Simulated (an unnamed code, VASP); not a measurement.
# Cross-check of BeTe between VASP and the unnamed code

Wanted: the spread between two codes on one cell, functional and k mesh. The structure shown is the end of the unnamed-code relaxation below.

Main program and level: unnamed code; plane waves, with VASP 6.6.1 beside it; HSE06.

### 1. The structure

The structure is cubic, space group F-43m (No. 216). Conventional cell: a = 5.632 Å, b = 5.632 Å, c = 5.632 Å, α = 90.00°, β = 90.00°, γ = 90.00°. Nearest to Be lie 4 Te at 2.44 Å. Nearest to Te lie 4 Be at 2.44 Å. Farther neighbours and most contacts between anions are not listed.

### 2. The unnamed code: relaxation, HSE06

The unnamed code runs on its default PAW (the set named soft_2) files.

This run makes the geometry at which the two programs are then compared.

The input, input.yaml:

```yaml
crystal:
  lattice:
    - [0.0, 2.8314587876, 2.8314587876]
    - [2.8314587876, 0.0, 2.8314587876]
    - [2.8314587876, 2.8314587876, 0.0]
  atoms:
    - { symbol: Be, position: [0.0, 0.0, 0.0] }
    - { symbol: Te, position: [0.75, 0.75, 0.75] }
kpoints:
  mp_grid: { grid: [6, 6, 6] }
hamiltonian:
  xc: hse06
scf:
  occupations: { method: gaussian, width: 0.02 }
output:
  forces: true
  stress: true
  eigenvalues: true
relax:
  adjacent_minimum: "off"
  f_tol: 0.005
  max_steps: 15
  cell: { stress_tol: 0.03 }
```

Started as:

```console
$ dft run input.yaml --threads 4 --pin off --max-ram 8192MiB --backend cpu --events-out ev --progress --plain --runs-dir out
```

Numbers of over 12 decimals in the logs are rounded to 6 here.

What it wrote:

```text
Engine: dft, aarch64-unknown-linux-gnu
Pseudopotentials: kind: paw
Pseudopotential: Be, paw, valence charge 2, recommended cutoff 420 eV (normal), Be.paw
Pseudopotential: Te, paw, valence charge 16, recommended cutoff 420 eV (normal), Te.paw
Functional definition: HSE06
  parameter a = 0.25
  parameter omega = 0.11/bohr
  exchange = pbe_x - a*pbe_x_sr(omega) + a*exact_x_sr(omega)
  correlation = pbe_c
Crystal: 2 atoms, lattice volume = 45.401 Å³
Basis set: ecut = 420 eV, 893 PW (Γ), exchange–correlation on 54×54×54 points (8 copies of the dense FFT grid, shifted against one another)
Bands: 13, of which v1, the nominal top of the filled ones, is band 9 counted from 1 (8 counted from 0)
Symmetry: 24 space group operations
Space group: F-43m (ITA 216), of the structure as read, at distance tolerance 3.6e-5 Å
k-points: 16 of 216 (time reversal used)
Non-local potential: Be, projectors of the file, l = 0: 2, l = 1: 2, l = 2: 1
Non-local potential: Te, projectors of the file, l = 0: 2, l = 1: 2, l = 2: 2, l = 3: 2
PAW form: soft (Blöchl's): semilocal exchange-correlation on the pseudo side does not see the compensation charge
PAW frozen core: Be, regenerated for the run's functional, and the local potential with it (the file was generated under x = pbe(κ = 0.804, μ = 0.219515), c = pbe(β = 0.066725))
PAW frozen core: Te, regenerated for the run's functional, and the local potential with it (the file was generated under x = pbe(κ = 0.804, μ = 0.219515), c = pbe(β = 0.066725))
PAW one-centre angular grid: Be, 110 points (default); XC on 64 Gauss nodes
PAW one-centre angular grid: Te, 590 points (default); XC on 64 Gauss nodes
Initial density: superposition of atomic densities (neutral atoms: chi_scale 0, normalization atom), corrected by the library's trained network
Initial wavefunctions: pseudopotential atomic-orbital guess
Functional: x = pbe(κ = 0.804, μ = 0.219515), c = pbe(β = 0.066725), warm-up for x = pbe(κ = 0.804, μ = 0.219515) + 0.25 (exact − pbe) at short range (hse, ω = 0.207870 Å⁻¹), c = pbe(β = 0.066725); HSE06 as pw.x's `hse` composes it (authors' and Libxc's form: `xc: wpbeh`)
SCF iter   1: F=—  HF=-7073.439144 eV  |F-HF|=—  |Δ(HF+E_count)|=         —  Δρ=4.27e-4  dr2=5.69e-5  ethr=1.77e-3  ⟨swp⟩=2.0  Hψ=1445  notcnv=0
preconditioner: auto → none  [insulator: Δε(μ)=2.028 eV  Ē_g=10.217 eV  σ=0.020 eV  W_gap=1.00  n_scr=14 (ndim 8)  ℏωp=15.6 eV  f_vac=0.010  D(μ)=0.00/eV (n_scr^D=0)]
SCF iter   2: F=-7073.439288 eV  HF=-7073.439250 eV  |F-HF|=3.75e-5  |Δ(HF+E_count)|=   1.06e-4  Δρ=2.06e-4  dr2=7.19e-6  ethr=3.16e-7  ⟨swp⟩=4.1  Hψ=584  notcnv=0  defer=2
SCF 1 stopped early in 2 iterations: F = -7073.439288 eV  dr2 = 7.19e-6
  greatest PAW one-centre occupation: 0.998 electrons in one spin orbital (limit 2), on the Te atom at site 1 (counted from 0), in its partial waves of l = 2
Initial density: handed on by an earlier stage of this run
Initial wavefunctions: those handed on with the density
Functional: x = pbe(κ = 0.804, μ = 0.219515) + 0.25 (exact − pbe) at short range (hse, ω = 0.207870 Å⁻¹), c = pbe(β = 0.066725); HSE06 as pw.x's `hse` composes it (authors' and Libxc's form: `xc: wpbeh`)
Exchange kernel: α = 0.2500, screened, ω = 0.2079 Å⁻¹, Wigner–Seitz truncation, v(0) = 1046.6385 eV·Å³, q-mesh 6×6×6, nearest image of the exchange supercell L = 24.03 Å, pair-density grid 15×15×15, without the augmentation charges, whose exchange is taken in its separable form by FFT convolution over the k-point mesh (sized by the pseudopotential files, 24×24×24 at the most), smooth part of the exact exchange by density-matrix convolution
Frozen-core exchange: fock
SCF iter   1: F=—  HF=-7078.178537 eV  |F-HF|=—  |Δ(HF+E_count)|=         —  Δρ=3.21e-3  dr2=5.34e-3  ethr=3.99e-7  ⟨swp⟩=8.6  Hψ=1097  notcnv=0
preconditioner: auto → none  [insulator: Δε(μ)=2.683 eV  Ē_g=11.600 eV  σ=0.020 eV  W_gap=1.00  n_scr=14 (ndim 8)  ℏωp=15.6 eV  f_vac=0.011  D(μ)=0.00/eV (n_scr^D=0)]
SCF iter   2: F=—  HF=-7078.176677 eV  |F-HF|=—  |Δ(HF+E_count)|=   1.86e-3  Δρ=1.33e-3  dr2=5.47e-4  ethr=3.99e-7  ⟨swp⟩=4.0  Hψ=704  notcnv=0
SCF iter   3: F=—  HF=-7078.178797 eV  |F-HF|=—  |Δ(HF+E_count)|=   2.12e-3  Δρ=7.80e-4  dr2=1.42e-4  ethr=3.99e-7  ⟨swp⟩=4.0  Hψ=668  notcnv=0
SCF iter   4: F=—  HF=-7078.178767 eV  |F-HF|=—  |Δ(HF+E_count)|=   2.99e-5  Δρ=2.59e-4  dr2=1.77e-5  ethr=3.99e-7  ⟨swp⟩=2.6  Hψ=371  notcnv=0
iter 5 solved again at ethr=3.46e-10 eV; its pass at ethr=7.49e-8 eV (dr2=6.22e-8 eV) is discarded
SCF iter   5: F=-7078.178766 eV  HF=-7078.178766 eV  |F-HF|=2.55e-7  |Δ(HF+E_count)|=   7.05e-7  Δρ=1.68e-5  dr2=2.22e-6  ethr=3.46e-10  ⟨swp⟩=3.9  Hψ=916  notcnv=0
SCF 2 stopped early in 5 iterations: F = -7078.178766 eV  dr2 = 2.22e-6
hybrid outer 1: dexx = +2.454e-3 eV, tail = 4.97e-5 eV
[...]
SCF iter   2: F=—  HF=-7078.181419 eV  |F-HF|=—  |Δ(HF+E_count)|=   1.17e-6  Δρ=2.06e-5  dr2=1.90e-7  ethr=6.16e-9  ⟨swp⟩=4.0  Hψ=563  notcnv=0
SCF iter   3: F=—  HF=-7078.181419 eV  |F-HF|=—  |Δ(HF+E_count)|=   1.17e-7  Δρ=4.49e-6  dr2=2.39e-8  ethr=6.93e-10  ⟨swp⟩=3.0  Hψ=454  notcnv=0
[...]
SCF 10 stopped early in 6 iterations: F = -7078.181419 eV  dr2 = 3.26e-10
[...]
Frozen-core exchange: fock
iter 1 solved again at ethr=5.58e-10 eV; its pass at ethr=1.00e-1 eV (dr2=1.01e-7 eV) is discarded
SCF iter   1: F=—  HF=-7078.181300 eV  |F-HF|=—  |Δ(HF+E_count)|=         —  Δρ=1.71e-5  dr2=3.16e-8  ethr=5.58e-10  ⟨swp⟩=13.4  Hψ=1510  notcnv=1
preconditioner: auto → none  [insulator: Δε(μ)=2.887 eV  Ē_g=12.011 eV  σ=0.020 eV  W_gap=1.00  n_scr=14 (ndim 8)  ℏωp=15.7 eV  f_vac=0.011  D(μ)=0.00/eV (n_scr^D=0)]
SCF iter   2: F=—  HF=-7078.181300 eV  |F-HF|=—  |Δ(HF+E_count)|=   2.69e-8  Δρ=7.18e-6  dr2=7.30e-9  ethr=1.60e-10  ⟨swp⟩=3.0  Hψ=493  notcnv=0
iter 3 solved again at ethr=1.73e-12 eV; its pass at ethr=2.46e-11 eV (dr2=3.11e-10 eV) is discarded
SCF iter   3: F=—  HF=-7078.181300 eV  |F-HF|=—  |Δ(HF+E_count)|=   1.95e-9  Δρ=1.70e-6  dr2=3.08e-8  ethr=1.73e-12  ⟨swp⟩=2.1  Hψ=842  notcnv=0
SCF iter   4: F=—  HF=-7078.181301 eV  |F-HF|=—  |Δ(HF+E_count)|=   7.70e-7  Δρ=4.42e-6  dr2=6.05e-9  ethr=1.73e-12  ⟨swp⟩=4.9  Hψ=800  notcnv=0  defer=40
SCF iter   5: F=-7078.181301 eV  HF=-7078.181301 eV  |F-HF|=4.18e-11  |Δ(HF+E_count)|=   5.71e-9  Δρ=7.20e-7  dr2=1.11e-10  ethr=1.73e-12  ⟨swp⟩=4.9  Hψ=776  notcnv=0  defer=9
SCF 12 stopped early in 5 iterations: F = -7078.181301 eV  dr2 = 1.11e-10
hybrid outer 1: dexx = +7.976e-7 eV, tail = 5.25e-9 eV
Exchange kernel: α = 0.2500, screened, ω = 0.2079 Å⁻¹, Wigner–Seitz truncation, v(0) = 1046.6137 eV·Å³, q-mesh 6×6×6, nearest image of the exchange supercell L = 23.89 Å, pair-density grid 15×15×15, without the augmentation charges, whose exchange is taken in its separable form by FFT convolution over the k-point mesh (sized by the pseudopotential files, 24×24×24 at the most), smooth part of the exact exchange by density-matrix convolution
Frozen-core exchange: fock
SCF iter   1: F=—  HF=-7078.181301 eV  |F-HF|=—  |Δ(HF+E_count)|=         —  Δρ=7.23e-7  dr2=9.44e-11  ethr=1.46e-10  ⟨swp⟩=11.1  Hψ=782  notcnv=0
preconditioner: auto → none  [insulator: Δε(μ)=2.660 eV  Ē_g=11.686 eV  σ=0.020 eV  W_gap=1.00  n_scr=14 (ndim 8)  ℏωp=15.7 eV  f_vac=0.011  D(μ)=0.00/eV (n_scr^D=0)]
SCF iter   2: F=—  HF=-7078.181301 eV  |F-HF|=—  |Δ(HF+E_count)|=  2.73e-12  Δρ=1.25e-7  dr2=6.16e-12  ethr=1.00e-12  ⟨swp⟩=3.2  Hψ=461  notcnv=0
SCF iter   3: F=-7078.181301 eV  HF=-7078.181301 eV  |F-HF|=0.00e0  |Δ(HF+E_count)|=  1.82e-12  Δρ=5.24e-8  dr2=3.50e-12  ethr=1.00e-12  ⟨swp⟩=2.0  Hψ=352  notcnv=0
SCF 13 converged in 3 iterations: F = -7078.181301 eV  dr2 = 3.50e-12
  Residual-converged pass: ⟨swp⟩=4.1  Hψ=565  notcnv=0  max |occ|·‖R‖ = 9.5e-9 eV (tolerance 1.0e-8 eV)  dr2=3.61e-12  dr2_onsite=1.27e-12  max |Δocc| = 0.0e0
hybrid outer 2: dexx = +3.820e-11 eV, tail = 2.20e-11 eV, Δε = 3.24e-5 eV (about 2.82e-6 eV left of the loop's levels)
relax step   4: F+E_penalty+E_count = -7078.18130110 eV  Δ(F+E_penalty+E_count) = +1.184e-4 eV  max|allowed force component| = 6.274e-17 eV/Å  Δτ_max = 0.0000 Å  P = -0.012 GPa  Ω = 44.649 Å³  stress off target by 1.21e-2 GPa  SCF on the basis re-selected at this cell (its energy is not comparable with the rows above)  (8 SCF iters)
basis re-selected at this cell: Δ(F+E_penalty+E_count) = +1.184e-4 eV, ΔP = -0.000 GPa vs the last step (what re-selecting the basis moved, of the pressure what is left beyond the Pulay correction that the steps carried, after the strain that the cell walked since its last selection, with what the two solves' SCF thresholds leave and, on support functions, any second-order correction that the steps lacked; it is no m [...]
hybrid SCF converged: 2 outer / 8 inner (+0 warm-up), last move |dexx| = 3.82e-11 eV, tail = 2.20e-11 eV
Stability not checked: this state was not tested for a lower state beside it, because the functional holds exact exchange (a hybrid, or Hartree-Fock), whose exchange loop this test does not read (fock_operator; see scf.lower_state_search)
Free energy (F): -7078.181301 eV
Frozen-core exchange: fock
Harris-Foulkes:  -7078.181301 eV  (|F-HF|=0.00e0)
Internal energy: -7078.181301 eV  (E = F + TS)
E sigma→0 (E₀):  -7078.181301 eV
Fermi energy:    8.292883 eV
--- Per-component energies (eV) ---
  E_band       = -302.845426
  E_kinetic    = 199.561710
  E_local      = -1367.642832  (includes V_loc(G=0)·N_el)
  E_nonlocal   = -306.673008
  E_hartree    = 857.509820
  E_xc         = -116.085885
  E_vxc        = -100.440301  (∫ρ·V_xc dr)
  E_exx        = -47.960620  (= α·E_x^exact, valence–valence)
  E_paw        = -4707.044297  (= ΣΔE_a)
  E_vpaw       = -346.749182  (= ΣTr[D̂ρ^β])
  E_aug_tail   = -0.000232  (compensation charges beyond the density's cutoff)
  E_ewald      = -1589.656679
  E_core_change = -0.189276  (= ΣΔE_core)
  E_smearing   = -0.000000  (= −TS)
  E_closure    = -0.000000  (closes the sum)
  Σ components = -7078.181301   (vs F -7078.181301, Δ=1.82e-12)
--- Forces (eV/Å), atoms counted from 1 ---
  atom   1  Be     0.00000000     0.00000000     0.00000000
  atom   2  Te     0.00000000     0.00000000     0.00000000
  max |Σ_I F_I| component: 1.43e-16 eV/Å
--- Stress (GPa, compression-positive) ---
       -0.012138      -0.000000      -0.000000
       -0.000000      -0.012138       0.000000
       -0.000000       0.000000      -0.012138
  P = ⅓ Tr σ = -0.0121 GPa (-0.121 kbar)
--- Band table (eV; the first three rows and the last of 16) ---
  k-point 0: bands = [... 5 lower, -6.5277, 6.9628, 6.9628, 6.9628, 11.4338, 11.4338, 11.4338, 11.7497]
  k-point 1: bands = [... 5 lower, -6.2364, 4.8384, 6.5644, 6.5644, 11.2970, 12.0113, 12.0113, 13.7665]
  k-point 2: bands = [... 5 lower, -5.5027, 2.0934, 5.9760, 5.9760, 10.9878, 12.4880, 12.4880, 15.7995]
  k-point 15: bands = [... 5 lower, -4.4044, 1.6782, 3.2859, 3.6337, 11.4707, 12.0692, 15.4125, 15.7290]
--- Relaxed structure (3 steps of the walk, 3 accepted, 1 SCFs on fresh bases) ---
  F+E_penalty+E_count = -7078.18130110 eV   max|allowed force component| = 6.274e-17 eV/Å   (the final SCF, on the basis selected at the relaxed cell)
  cell:  # Å, volume = 44.6494 Å³
    - [0, 2.815757, 2.815757]
    - [2.815757, 0, 2.815757]
    - [2.815757, 2.815757, 0]
  atoms:
    - { symbol: Be, position: [0, 0, 0] }
    - { symbol: Te, position: [0.750000, 0.750000, 0.750000] }
```

It took 37 s on 4 threads of Arm Neoverse V1, shared host; peak memory 1.3 GiB.

[end of part 1 of 2]

[Lines on the potential files, build, host, timing and source positions are cut from VASP's logs without a mark.]

[Logs are printed without paths, hosts, clocks, repeated set-up lines and the standing remarks that a program may print on its own settings, such as how far it seeks lower states.]

[Hosts, paths, dates, database ids (printed as entryN), source tags and the programs' standing remarks are cut or masked in the printed files.]

[VASP runs that did not converge can be left out without a line of their own.]
